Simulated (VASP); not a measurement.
# Settings for CoO: DFT+U run

CoO, P2/c (no. 13), 4 atoms in the cell. PBE, DFT+U; PAW potentials Co, O (PBE set). VASP 6.6.1.

Wanted: pressure within 0.5 GPa; gap within 0.02 eV; site moments within 0.02 μB; forces within 0.01 eV/Å.

U: 4 eV on Co d; Moments started: antiparallel; LDAUTYPE: 2.

POSCAR:
```
CoO
1.0
    3.0811340847      0.0000000000      0.0000000000
    0.0000000000      4.2013857869      0.0000000000
   -2.8777095433      0.0000000000      3.0785743829
Co O
2 2
Direct
    0.0000000000      0.2519510000      0.2500000000
    0.0000000000      0.7480490000      0.7500000000
    0.0000000000      0.2493930000      0.7500000000
    0.0000000000      0.7506070000      0.2500000000
```

The series start from LMAXMIX: 4; Density mixing: linear for magnets; Electronic algorithm: Normal; k-point spacing (1/Å): 0.35; Cutoff (eV): 430; Precision mode: Accurate. Each series keeps the choices made before it, and each single choice may use up half of a tolerance.

## LMAXMIX

| LMAXMIX | Pressure (GPa) | Gap (eV) | Site moments, largest deviation (μB) | Forces, largest deviation (eV/Å) | SCF iterations | Time (s) |
|---|---|---|---|---|---|---|
| 4 | -1.55 | 0.661 | 0.000 | 0.000 | 17 | 44 |
| 2 | -1.59 | 0.662 | 0.000 | 0.000 | 16 | 42 |

Chosen: 4; no other choice that stays within half of the tolerance saves 30 % of the time.

## Density mixing

| Density mixing | Pressure (GPa) | Gap (eV) | Site moments, largest deviation (μB) | Forces, largest deviation (eV/Å) | SCF iterations |
|---|---|---|---|---|---|
| linear for magnets | -1.55 | 0.661 | 0.000 | 0.000 | 17 |
| default | -1.51 | 0.662 | 0.000 | 0.000 | 17 |
| AMIX 0.2, AMIX_MAG 0.8 | -1.62 | 0.662 | 0.000 | 0.000 | 17 |

Chosen: linear for magnets.

## Electronic algorithm

| Electronic algorithm | Pressure (GPa) | Gap (eV) | Site moments, largest deviation (μB) | Forces, largest deviation (eV/Å) | SCF iterations |
|---|---|---|---|---|---|
| Normal | -1.55 | 0.661 | 0.000 | 0.000 | 17 |
| Fast | -1.67 | 0.662 | 0.000 | 0.000 | 19 |
| All | -1.59 | 0.662 | 0.000 | 0.000 | 23 |
| Damped | -1.57 | 0.662 | 0.000 | 0.000 | 28 |

Chosen: Normal.

## k-point spacing (1/Å)

| k-point spacing (1/Å) | Pressure (GPa) | Gap (eV) | Site moments, largest deviation (μB) | Forces, largest deviation (eV/Å) | SCF iterations | Time (s) |
|---|---|---|---|---|---|---|
| 0.6 | -1.58 | 0.885 | 0.001 | 0.000 | 17 | 16 |
| 0.45 | -1.56 | 0.632 | 0.000 | 0.000 | 17 | 38 |
| 0.35 | -1.55 | 0.661 | 0.000 | 0.000 | 17 | 44 |
| 0.27 | -1.55 | 0.510 | 0.000 | 0.000 | 17 | 122 |
| 0.2 (reference) | -1.56 | 0.541 | 0.000 | 0.000 | 17 | 221 |

Chosen: 0.2; the next looser run is off by more than half of the tolerance, so convergence isn't shown beyond this value.

## Cutoff (eV)

| Cutoff (eV) | Pressure (GPa) | Gap (eV) | Site moments, largest deviation (μB) | Forces, largest deviation (eV/Å) | SCF iterations |
|---|---|---|---|---|---|
| 300 | -36.27 | 0.572 | 0.003 | 0.002 | 17 |
| 360 | -12.01 | 0.548 | 0.002 | 0.001 | 17 |
| 430 | -1.56 | 0.541 | 0.001 | 0.000 | 17 |
| 520 | 1.01 | 0.539 | 0.001 | 0.000 | 17 |
| 700 (reference) | 0.77 | 0.541 | 0.000 | 0.000 | 17 |

Chosen: 520, the loosest value from which every tighter one stays within half of the tolerance.

## Precision mode

| Precision mode | Pressure (GPa) | Gap (eV) | Site moments, largest deviation (μB) | Forces, largest deviation (eV/Å) | SCF iterations | Time (s) |
|---|---|---|---|---|---|---|
| Accurate | 1.01 | 0.539 | 0.000 | 0.000 | 17 | 232 |
| Normal | 1.01 | 0.539 | 0.000 | 0.000 | 17 | 151 |

Chosen: Normal, the fastest of those that stay within half of the tolerance.

## All choices together

| Input | Pressure (GPa) | Gap (eV) | Site moments, largest deviation (μB) | Forces, largest deviation (eV/Å) |
|---|---|---|---|---|
| U tags alone: default cutoff, precision, mixing, smearing and parallel starting moments (naive) | -5.76 | 0.466 | 5.526 | 0.023 |
| chosen settings | 1.01 | 0.539 | 0.001 | 0.000 |
| reference settings throughout | 0.77 | 0.541 | 0.000 | 0.000 |

The chosen settings stay within the tolerance of the reference run, but the reference itself isn't shown to be converged in: k-point spacing (1/Å).

Values of the reference run: Site moments: 2.772, -2.772, 0.107, -0.107 μB.

## The input

INCAR:
```
PREC = Normal
ENCUT = 520
EDIFF = 1E-6
NELM = 200
ALGO = Normal
ISMEAR = 0
SIGMA = 0.05
LREAL = F
LASPH = T
LMAXMIX = 4
LORBIT = 11
LWAVE = F
LCHARG = F
GGA = PE
ISPIN = 2
MAGMOM = 3 -3 0 0
ISIF = 2
AMIX = 0.2
BMIX = 1E-4
AMIX_MAG = 0.8
BMIX_MAG = 1E-4
LDAU = T
LDAUTYPE = 2
LDAUL = 2 -1
LDAUU = 4 0
LDAUJ = 0 0
LDAUPRINT = 1
```

KPOINTS:
```
Automatic mesh
0
Gamma
  14 8 11
  0 0 0
```

Commands:
```
cat potpaw_PBE.64/Co/POTCAR potpaw_PBE.64/O/POTCAR > POTCAR
mpirun -np 4 vasp_std > vasp.out
```

Limits: The series keep one set of starting moments.

The chosen input took VASP 6.6.1 151 s on 4 cores (Intel Xeon Platinum 8259CL @ 2.50GHz (Skylake/Cascade Lake)), a shared host.

## An input that fails: wrong count of Hubbard values

VASP's message: Error reading item LDAUU from file INCAR. Error code was IERR= 5.

Changes against the starting input:
```
- NELM = 200
- LDAUL = 2 -1
- LDAUU = 4 0
+ NELM = 60
+ LDAUL = 2 2 2 2 2
+ LDAUU = 4
```
